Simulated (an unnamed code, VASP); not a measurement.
**Cr2HgS4: VASP beside the unnamed code**

Wanted: the spread between two codes on one cell, functional and k mesh.

Calculated with the unnamed code; plane waves, with VASP 6.6.1 beside it; single point at PBE, DFT+U.

## 1. The structure

Symmetry: Fd-3m, No. 227, cubic system. The conventional cell has a = 10.300 Å, b = 10.300 Å, c = 10.300 Å, α = 90.00°, β = 90.00°, γ = 90.00°. Cr has 6 S at 2.42 Å nearest. Nearest to Hg lie 4 S at 2.51 Å. Nearest to S lie 3 Cr at 2.42 Å and 1 Hg at 2.51 Å. Farther neighbours and most contacts between anions are not listed.

## 2. The unnamed code: single point, PBE, DFT+U

The unnamed code runs on its default PAW (the set named soft_2) files.

A single point gives forces, pressure and levels at one fixed geometry, so differences don't come from the geometry; what else differs is listed under the comparison.

The input, input.yaml:

```yaml
crystal:
  lattice:
    - [0.0, 5.15024556, 5.15024556]
    - [5.15024556, 0.0, 5.15024556]
    - [5.15024556, 5.15024556, 0.0]
  atoms:
    - { symbol: Cr, position: [0.125, 0.125, 0.125], spin: 3.0 }
    - { symbol: Cr, position: [0.625, 0.125, 0.125], spin: 3.0 }
    - { symbol: Cr, position: [0.125, 0.125, 0.625], spin: 3.0 }
    - { symbol: Cr, position: [0.125, 0.625, 0.125], spin: 3.0 }
    - { symbol: Hg, position: [0.5, 0.5, 0.5] }
    - { symbol: Hg, position: [0.75, 0.75, 0.75] }
    - { symbol: S, position: [0.89092551, 0.32722347, 0.89092551] }
    - { symbol: S, position: [0.35907449, 0.35907449, 0.92277653] }
    - { symbol: S, position: [0.35907449, 0.35907449, 0.35907449] }
    - { symbol: S, position: [0.92277653, 0.35907449, 0.35907449] }
    - { symbol: S, position: [0.89092551, 0.89092551, 0.89092551] }
    - { symbol: S, position: [0.32722347, 0.89092551, 0.89092551] }
    - { symbol: S, position: [0.35907449, 0.92277653, 0.35907449] }
    - { symbol: S, position: [0.89092551, 0.89092551, 0.32722347] }
hamiltonian:
  xc: pbe
  pseudopotentials: { kind: paw }
  hubbard: { sites: [{ species: Cr, l: d, u_eff: 3.5 }] }
magnetization:
  spin_polarized: true
kpoints:
  mp_grid: { grid: [6, 6, 6] }
scf:
  occupations: { method: fermi_dirac, width: 0.1 }
  n_extra_bands: 15
output:
  forces: true
  stress: true
  eigenvalues: true
  write_density: true
  write_potential: true
  elf: true
  volumetric_format: npy
```

The run is started by

```bash
$ dft run input.yaml --threads 4 --pin off --max-ram 9216MiB --backend cpu --events-out ev --progress --plain --runs-dir out
```

Numbers of over 12 decimals in the logs are rounded to 6 here.

The log of the run:

```text
Warning: the band count 87 (scf.n_extra_bands) hosts the net moment |M| = 12.0000 μB (N_el = 144) but caps the reachable moment at 2·n_bands − N_el = 30.0000 μB, below the 94 bands that the automatic rule leaves for it — a moment growing past the seed, or the majority channel's smearing tail, pins there with fewer empty majority states than that count leaves; raise or omit scf.n_extra_bands unless the cap is intended
Cr: projections on atomic orbitals take those of the free atom [Ne] 3s2 3p6 3d5 4s1, of charge +0.00 (hamiltonian.pseudopotentials.projection_atoms); the dataset's partial waves leave at most 7.0e-7 of an orbital's norm unspanned inside its sphere
Hg: projections on atomic orbitals take those of the free atom [Kr 4d10 4f14] 5s2 5p6 5d10 6s2, of charge +0.00 (hamiltonian.pseudopotentials.projection_atoms); the dataset's partial waves leave at most 1.0e-4 of an orbital's norm unspanned inside its sphere
S: projections on atomic orbitals take those of the free atom [Ne] 3s2 3p4, of charge +0.00 (hamiltonian.pseudopotentials.projection_atoms); the dataset's partial waves leave at most 1.6e-7 of an orbital's norm unspanned inside its sphere
scf.n_extra_bands = 15 over 72 filled bands (N_el = 144.0): the run solves 87 bands
Engine: dft, x86_64-unknown-linux-gnu
Pseudopotentials: kind: paw
Pseudopotential: Cr, paw, valence charge 14, recommended cutoff 420 eV (normal), Cr.paw
Pseudopotential: Hg, paw, valence charge 20, recommended cutoff 420 eV (normal), Hg.paw
Pseudopotential: S, paw, valence charge 6, recommended cutoff 420 eV (normal), S.paw
Functional definition: PBE
  parameter kappa = 0.804
  parameter beta = 0.066725
  exchange = pbe_x(kappa = kappa, mu = beta*pi^2/3)
  correlation = pbe_c(beta = beta)
Crystal: 14 atoms, lattice volume = 273.221 Å³
Basis set: ecut = 420 eV, 5329 PW (Γ), exchange–correlation on 100×100×100 points (8 copies of the dense FFT grid, shifted against one another)
Bands: 87, of which v1, the nominal top of the filled ones, is band 72 counted from 1 (71 counted from 0)
Symmetry: 48 space group operations
Space group: Fd-3m (ITA 227), of the structure as read, at distance tolerance 6.5e-5 Å
Magnetic group: BNS 227.128 (UNI 1630), of the structure as read, at distance tolerance 6.5e-5 Å
k-points: 16 of 216
Non-local potential: Cr, projectors of the file, l = 0: 3, l = 1: 2, l = 2: 3, l = 3: 1
Non-local potential: Hg, projectors of the file, l = 0: 3, l = 1: 2, l = 2: 2, l = 3: 1
Non-local potential: S, projectors of the file, l = 0: 2, l = 1: 2, l = 2: 2
PAW form: soft (Blöchl's): semilocal exchange-correlation on the pseudo side does not see the compensation charge
PAW one-centre angular grid: Cr, 590 points (default); XC on 64 Gauss nodes
PAW one-centre angular grid: Hg, 590 points (default); XC on 64 Gauss nodes
PAW one-centre angular grid: S, 110 points (default); XC on 64 Gauss nodes
Initial density: superposition of atomic densities (chi_scale 0.1, normalization cell, long waves kept (reshape's long-wave potential 0.13 eV rms))
Starting moments: Σ|m| = 12 μB on 4 of 14 sites
Initial wavefunctions: pseudopotential atomic-orbital guess
Functional: x = pbe(κ = 0.804, μ = 0.219515), c = pbe(β = 0.066725)
SCF iter   1: F=—  HF=-48360.706695 eV  |F-HF|=—  |Δ(HF+E_count)|=         —  Δρ=4.64e-2 (↑4.64e-2 ↓4.36e-2)  dr2=4.35e1  dr2_m=8.63e-1  M=12.037 μB ∫|m|=15.146 μB  β_m=1.00  ethr=3.10e-3  ⟨swp⟩=5.6  Hψ=10267  notcnv=0
preconditioner: auto → Resta (q_TF=auto, 2.452 Å⁻¹)  ε∞=9.6  [insulator: Δε(μ)=0.247 eV  Ē_g=7.505 eV  σ=0.100 eV  W_gap=0.52  n_scr=64 (ndim 8)  ℏωp=22.0 eV  f_vac=0.007  D(μ)=1.25/eV (n_scr^D=0)  ε∞_Penn≈9.6]
spin=Collinear: Resta preconditioning applied to the charge; magnetization (m = ρ↑ − ρ↓) channel mixes plain (no charge-response kernel on spin).
SCF iter   2: F=—  HF=-48356.878434 eV  |F-HF|=—  |Δ(HF+E_count)|=    3.83e0  Δρ=2.45e-2 (↑1.99e-2 ↓2.45e-2)  dr2=1.50e1  dr2_m=5.57e-2  M=12.003 μB ∫|m|=15.898 μB  β_m=1.00  ethr=3.10e-3  ⟨swp⟩=3.0  Hψ=5513  notcnv=0  defer=82
SCF iter   3: F=—  HF=-48354.135717 eV  |F-HF|=—  |Δ(HF+E_count)|=    2.74e0  Δρ=1.08e-2 (↑1.08e-2 ↓8.87e-3)  dr2=2.40e0  dr2_m=3.36e-2  M=12.003 μB ∫|m|=16.258 μB  β_m=1.00  ethr=3.10e-3  ⟨swp⟩=3.2  Hψ=5174  notcnv=0  defer=105
SCF iter   4: F=—  HF=-48353.976617 eV  |F-HF|=—  |Δ(HF+E_count)|=   1.59e-1  Δρ=9.14e-3 (↑9.14e-3 ↓5.43e-3)  dr2=5.47e-1  dr2_m=2.51e-2  M=11.999 μB ∫|m|=15.931 μB  β_m=0.30  ethr=1.67e-3  ⟨swp⟩=3.2  Hψ=4817  notcnv=0  defer=116
SCF iter   5: F=—  HF=-48354.186654 eV  |F-HF|=—  |Δ(HF+E_count)|=   2.10e-1  Δρ=6.46e-3 (↑6.46e-3 ↓3.86e-3)  dr2=3.15e-1  dr2_m=1.41e-2  M=11.999 μB ∫|m|=15.845 μB  β_m=0.30  ethr=3.80e-4  ⟨swp⟩=2.1  Hψ=3624  notcnv=0  defer=112
SCF iter   6: F=—  HF=-48354.284561 eV  |F-HF|=—  |Δ(HF+E_count)|=   9.79e-2  Δρ=2.39e-3 (↑2.39e-3 ↓2.34e-3)  dr2=5.95e-2  dr2_m=1.25e-3  M=12.000 μB ∫|m|=15.912 μB  β_m=1.00  ethr=2.19e-4  ⟨swp⟩=2.4  Hψ=4389  notcnv=0  defer=112
SCF iter   7: F=—  HF=-48354.352337 eV  |F-HF|=—  |Δ(HF+E_count)|=   6.78e-2  Δρ=1.82e-3 (↑1.82e-3 ↓1.14e-3)  dr2=1.35e-2  dr2_m=3.01e-3  M=12.000 μB ∫|m|=15.730 μB  β_m=0.30  ethr=4.13e-5  ⟨swp⟩=2.0  Hψ=4026  notcnv=0  defer=115
SCF iter   8: F=—  HF=-48354.398208 eV  |F-HF|=—  |Δ(HF+E_count)|=   4.59e-2  Δρ=1.27e-3 (↑1.27e-3 ↓9.64e-4)  dr2=1.77e-3  dr2_m=2.78e-3  M=12.000 μB ∫|m|=15.663 μB  β_m=0.30  ethr=9.35e-6  ⟨swp⟩=2.0  Hψ=4782  notcnv=0  defer=115
Mixer restart at iter 8: flushing history
spin-set hold released at iteration 8 (site moments contracting): the magnetisation degrees of freedom join the quasi-Newton model from the next iteration; the mixer history was flushed
SCF iter   9: F=—  HF=-48354.423531 eV  |F-HF|=—  |Δ(HF+E_count)|=   2.53e-2  Δρ=1.51e-3 (↑1.51e-3 ↓8.71e-4)  dr2=2.62e-3  dr2_m=3.33e-3  M=11.999 μB ∫|m|=15.591 μB  β_m=0.62  ethr=1.23e-6  ⟨swp⟩=2.0  Hψ=3645  notcnv=0  defer=115
SCF iter  10: F=—  HF=-48354.463148 eV  |F-HF|=—  |Δ(HF+E_count)|=   3.96e-2  Δρ=1.02e-3 (↑4.87e-4 ↓1.02e-3)  dr2=3.16e-3  dr2_m=6.94e-4  M=11.999 μB ∫|m|=15.357 μB  β_m=0.63  ethr=1.23e-6  ⟨swp⟩=2.9  Hψ=5775  notcnv=0  defer=115
SCF iter  11: F=—  HF=-48354.464741 eV  |F-HF|=—  |Δ(HF+E_count)|=   1.59e-3  Δρ=1.09e-3 (↑1.09e-3 ↓3.70e-4)  dr2=1.98e-3  dr2_m=1.31e-3  M=11.999 μB ∫|m|=15.268 μB  β_m=0.81  ethr=1.23e-6  ⟨swp⟩=2.1  Hψ=5183  notcnv=0  defer=115
SCF iter  12: F=—  HF=-48354.465797 eV  |F-HF|=—  |Δ(HF+E_count)|=   1.06e-3  Δρ=2.16e-4 (↑2.16e-4 ↓1.94e-4)  dr2=3.20e-5  dr2_m=9.57e-5  M=11.999 μB ∫|m|=15.206 μB  β_m=0.84  ethr=1.23e-6  ⟨swp⟩=2.0  Hψ=4094  notcnv=0  defer=115
SCF iter  13: F=—  HF=-48354.465981 eV  |F-HF|=—  |Δ(HF+E_count)|=   1.83e-4  Δρ=6.65e-5 (↑6.65e-5 ↓4.27e-5)  dr2=3.78e-6  dr2_m=7.04e-6  M=11.999 μB ∫|m|=15.173 μB  β_m=0.83  ethr=2.22e-8  ⟨swp⟩=2.4  Hψ=5209  notcnv=0  defer=116
SCF iter  14: F=—  HF=-48354.465994 eV  |F-HF|=—  |Δ(HF+E_count)|=   1.34e-5  Δρ=2.45e-5 (↑2.45e-5 ↓3.76e-6)  dr2=1.93e-6  dr2_m=3.40e-7  M=11.999 μB ∫|m|=15.163 μB  β_m=0.92  ethr=2.63e-9  ⟨swp⟩=2.4  Hψ=4992  notcnv=0  defer=116
SCF iter  15: F=-48354.465994 eV  HF=-48354.465994 eV  |F-HF|=7.58e-9  |Δ(HF+E_count)|=   2.96e-8  Δρ=1.05e-6 (↑1.05e-6 ↓1.00e-6)  dr2=1.62e-8  dr2_m=7.08e-10  M=11.999 μB ∫|m|=15.162 μB  ethr=6.94e-11  ⟨swp⟩=10.6  Hψ=20214  notcnv=0
SCF 1 converged in 15 iterations: F = -48354.465994 eV  dr2 = 1.62e-8
  greatest PAW one-centre occupation: 1.000 electrons in one spin orbital (limit 2), on the Hg atom at site 5 (counted from 0), in its partial waves of l = 0
the search or the solves at the SCF's close seem to have found levels that the self-consistency loop had missed (the run counts 2). By its estimate they hold under 1e-12 electrons; where the run keeps them, the occupations were computed again with them
SCF converged after 15 iterations
Magnetization: 11.9991 μB (77.9996 up, 66.0004 down)
Absolute magnetization: 15.1625 μB (∫|ρ↑−ρ↓|, with the PAW one-centre terms)
Spin contamination: 0.6529 ħ² per cell (⟨S²⟩ above its minimum at these occupations)
Per-site moments (μB) at R_I (Å): [(2.957296, 0.999165), (2.957296, 0.999165), (2.957296, 0.999165), (2.957296, 0.999165), (-0.00862171, 1.037127), (-0.00862171, 1.037127), (-0.150771, 0.999165), (-0.150771, 0.999165), (-0.150771, 0.999165), (-0.150771, 0.999165), (-0.150771, 0.999165), (-0.150771, 0.999165), (-0.150771, 0.999165), (-0.150771, 0.999165)]
Free energy (F): -48354.465994 eV
Harris-Foulkes:  -48354.465994 eV  (|F-HF|=7.58e-9)
Internal energy: -48354.461018 eV  (E = F + TS)
E sigma→0 (E₀):  -48354.463506 eV
Entropy (-TS):   -0.004976 eV (-0.355 meV/atom)
Fermi energy:    9.108870 eV
--- Per-component energies (eV) ---
  E_band       = -2046.947942
  E_kinetic    = 3427.295667
  E_local      = -15180.021653  (includes V_loc(G=0)·N_el)
  E_nonlocal   = 698.459500
  E_hartree    = 6420.417747
  E_xc         = -1773.511760
  E_vxc        = -1932.645621  (∫ρ·V_xc dr)
  E_hubbard    = 7.505144  (on-site DFT+U / exact-exchange correction)
  E_vhub       = -17.609628  (the Hubbard potential's part of the band-sum identity)
  E_paw        = -29477.434507  (= ΣΔE_a)
  E_vpaw       = -1883.253935  (= ΣTr[D̂ρ^β])
  E_aug_tail   = 0.003575  (compensation charges beyond the density's cutoff)
  E_ewald      = -12477.174730
  E_smearing   = -0.004976  (= −TS)
  E_closure    = 0.000000  (closes the sum)
  Σ components = -48354.465994   (vs F -48354.465994, Δ=0.00e0)
--- Forces (eV/Å), atoms counted from 1 ---
  atom   1  Cr     0.00000000     0.00000000     0.00000000
  atom   2  Cr     0.00000000    -0.00000000     0.00000000
  atom   3  Cr     0.00000000    -0.00000000     0.00000000
  atom   4  Cr     0.00000000    -0.00000000     0.00000000
  atom   5  Hg     0.00000000     0.00000000    -0.00000000
  atom   6  Hg    -0.00000000    -0.00000000     0.00000000
  atom   7  S      0.05964524    -0.05964524     0.05964524
  atom   8  S     -0.05964524    -0.05964524     0.05964524
  atom   9  S      0.05964524     0.05964524     0.05964524
  atom  10  S      0.05964524    -0.05964524    -0.05964524
  atom  11  S     -0.05964524    -0.05964524    -0.05964524
  atom  12  S     -0.05964524     0.05964524     0.05964524
  atom  13  S     -0.05964524     0.05964524    -0.05964524
  atom  14  S      0.05964524     0.05964524    -0.05964524
  max |Σ_I F_I| component: 7.63e-17 eV/Å
--- Stress (GPa, compression-positive) ---
        3.201700       0.000000      -0.000000
        0.000000       3.201700       0.000000
       -0.000000      -0.000000       3.201700
  P = ⅓ Tr σ = 3.2017 GPa (32.017 kbar)
--- Band table (eV; the first three rows and the last of 32) ---
  k-point 0 ↑: bands = [... 68 lower, 6.4608, 7.0399, 7.0399, 7.0399, 7.0638, 7.0638, 7.0638, 8.7180, ... 11 higher]
  k-point 1 ↑: bands = [... 68 lower, 6.7719, 6.8980, 6.9275, 6.9275, 7.1278, 7.1952, 7.1952, 8.2831, ... 11 higher]
  k-point 2 ↑: bands = [... 68 lower, 6.7101, 6.9745, 6.9745, 7.0440, 7.2559, 7.5676, 7.5676, 7.6349, ... 11 higher]
  k-point 15 ↓: bands = [... 68 lower, 11.7395, 11.7395, 11.8875, 11.8875, 12.1307, 12.1307, 12.2154, 12.2154, ... 11 higher]
Occupation matrices written to <dir>
```

The job ended after 23 s (4 threads of Intel Xeon at 2.60GHz (Ice Lake), shared host; peak memory 1.5 GiB; 82 s of CPU time).

The run ends at a pressure of 3.20 GPa, with forces up to 0.10 eV/Å.

(Continued in part 2 of 2.)

[Lines on the potential files, build, host, timing and source positions are cut from VASP's logs without a mark.]

[Logs are printed without paths, hosts, clocks, repeated set-up lines and the standing remarks that a program may print on its own settings, such as how far it seeks lower states.]

[Hosts, paths, dates, database ids (printed as entryN), source tags and the programs' standing remarks are cut or masked in the printed files.]
